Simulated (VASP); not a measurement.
# Mn3IrN (Pm-3m) in VASP: notebook, part 2 of 2

VASP 6.6.1. Earlier steps stand in the parts before.

**3. Single point, PBEsol (9.01 Å³/atom)**

This run uses another cell than the first one, of 9.01 Å³/atom.

Contents of INCAR:

```
  PREC = Accurate
  ENCUT = 520
  EDIFF = 1E-6
  ISMEAR = 0
  SIGMA = 0.1
  LREAL = False
  LASPH = True
  NELM = 100
  ALGO = Normal
  ISIF = 2
  LWAVE = False
  LCHARG = False
  GGA = PS
  NBANDS = 34
```

Contents of KPOINTS:

```
Automatic mesh
0
Gamma
  10 10 10
```

Contents of POSCAR:

```
Mn3IrN
1.0
    3.5578202711      0.0000000000      0.0000000000
    0.0000000000      3.5578202711      0.0000000000
    0.0000000000      0.0000000000      3.5578202711
Mn Ir N
3 1 1
Direct
    0.0000000000      0.5000000000      0.5000000000
    0.5000000000      0.0000000000      0.5000000000
    0.5000000000      0.5000000000      0.0000000000
    0.0000000000      0.0000000000      0.0000000000
    0.5000000000      0.5000000000      0.5000000000
```

Potentials or basis: VASP PAW PBE potentials, release 64 (Mn_pv, Ir, N).

Run with:

```bash
$ cat potpaw_PBE.64/Mn_pv/POTCAR potpaw_PBE.64/Ir/POTCAR potpaw_PBE.64/N/POTCAR > POTCAR
$ mpirun -np 1 vasp_std > vasp.out
```

OUTCAR:

```text
PREC = Accurate
   ENCUT = 520
   EDIFF = 1E-6
   ISMEAR = 0
   LREAL = False
   LASPH = True
   NELM = 100
   ISIF = 2
   GGA = PS

 ion  position               nearest neighbor table
   1  0.000  0.500  0.500-   5 1.78   5 1.78   4 2.52   2 2.52   3 2.52   4 2.52   2 2.52   4 2.52
                             4 2.52   2 2.52   3 2.52   3 2.52   3 2.52   2 2.52
   2  0.500  0.000  0.500-   5 1.78   5 1.78   4 2.52   1 2.52   3 2.52   4 2.52   1 2.52   3 2.52
                             3 2.52   3 2.52   1 2.52   4 2.52   4 2.52   1 2.52
   3  0.500  0.500  0.000-   5 1.78   5 1.78   4 2.52   1 2.52   1 2.52   2 2.52   2 2.52   2 2.52
                             4 2.52   2 2.52   1 2.52   4 2.52   1 2.52   4 2.52
   4  0.000  0.000  0.000-   1 2.52   2 2.52   3 2.52   1 2.52   2 2.52   1 2.52   3 2.52   1 2.52
                             2 2.52   3 2.52   2 2.52   3 2.52
   5  0.500  0.500  0.500-   1 1.78   2 1.78   3 1.78   3 1.78   2 1.78   1 1.78

  LATTYP: Found a simple cubic cell.
 ALAT       =     3.5578202711

  Lattice vectors:

 A1 = (   3.5578202711,   0.0000000000,   0.0000000000)
 A2 = (   0.0000000000,   3.5578202711,   0.0000000000)
 A3 = (   0.0000000000,   0.0000000000,   3.5578202711)

Analysis of symmetry for initial positions (statically):
[... 187 lines left out ...]
 k-point     1 :       0.0000    0.0000    0.0000
  band No.  band energies     occupation
      1     -36.2610      2.00000
      2     -36.2610      2.00000
      3     -36.2610      2.00000
      4     -35.5191      2.00000
      5     -35.5191      2.00000
      6     -35.5191      2.00000
[... 877 lines left out ...]
     33      14.4100      0.00000
     34      17.5537      0.00000

 [... further k-points ...]

------------------------ aborting loop because EDIFF is reached ----------------------------------------

  FORCE on cell =-STRESS in cart. coord.  units (eV):
  Direction    XX          YY          ZZ          XY          YZ          ZX
  --------------------------------------------------------------------------------------
  -------------------------------------------------------------------------------------
  Total       16.6373074     16.6373074     16.6373074     -0.0000000      0.0000000      0.0000000
  in kB      591.8908257    591.8908257    591.8908257     -0.0000000      0.0000000      0.0000000
  external PRESSURE =     591.8908257 kB  Pullay stress =       0.0000000 kB

 VOLUME and BASIS-vectors are now :
 -----------------------------------------------------------------------------
  energy-cutoff  :      520.00
  volume of cell :       45.04
      direct lattice vectors                 reciprocal lattice vectors
     3.557820271  0.000000000  0.000000000     0.281070971  0.000000000  0.000000000
     0.000000000  3.557820271  0.000000000     0.000000000  0.281070971  0.000000000
     0.000000000  0.000000000  3.557820271     0.000000000  0.000000000  0.281070971

 POSITION                                       TOTAL-FORCE (eV/Angst)
 -----------------------------------------------------------------------------------
      0.00000      1.77891      1.77891         0.000000      0.000000      0.000000
      1.77891      0.00000      1.77891         0.000000      0.000000      0.000000
      1.77891      1.77891      0.00000         0.000000      0.000000      0.000000
      0.00000      0.00000      0.00000         0.000000      0.000000      0.000000
      1.77891      1.77891      1.77891         0.000000      0.000000      0.000000
 -----------------------------------------------------------------------------------
    total drift:                                0.000000      0.000000      0.000000

  FREE ENERGIE OF THE ION-ELECTRON SYSTEM (eV)
  ---------------------------------------------------
  free  energy   TOTEN  =       -47.7955570667 eV

  energy  without entropy=      -47.7657933963  energy(sigma->0) =      -47.78067523
```

stdout:

```text
POSCAR found type information on POSCAR MnIrN
 POSCAR found :  3 types and       5 ions
 scaLAPACK will be used
 -----------------------------------------------------------------------------
|                                                                             |
|                                                                             |
|     You enforced a specific xc type in the INCAR file but a different       |
|     I HOPE YOU KNOW WHAT YOU ARE DOING!                                     |
|                                                                             |
 -----------------------------------------------------------------------------

 LDA part: xc-table for (Slater+PW92), standard interpolation
 POSCAR, INCAR and KPOINTS ok, starting setup
 FFT: planning ... GRIDC
 FFT: planning ... GRID_SOFT
 FFT: planning ... GRID
 WAVECAR not read
 entering main loop
```

Run time: 42 s. Hardware: 1 thread of Intel Xeon 6975P-C (Granite Rapids), shared host; peak memory 0.21 GiB.

What came out:

```
Free energy            : -47.7956 eV
Pressure               : 59.2 GPa
Band gap on the k mesh : zero (an odd number of electrons rules out a gap without spin polarisation)
```

Caveat: the cell stands under pressure; the PAW data sets were made with another functional, which shifts forces and pressure a little; spin-orbit coupling is left out, which moves the levels of the heavy elements; the run has no spin polarisation.
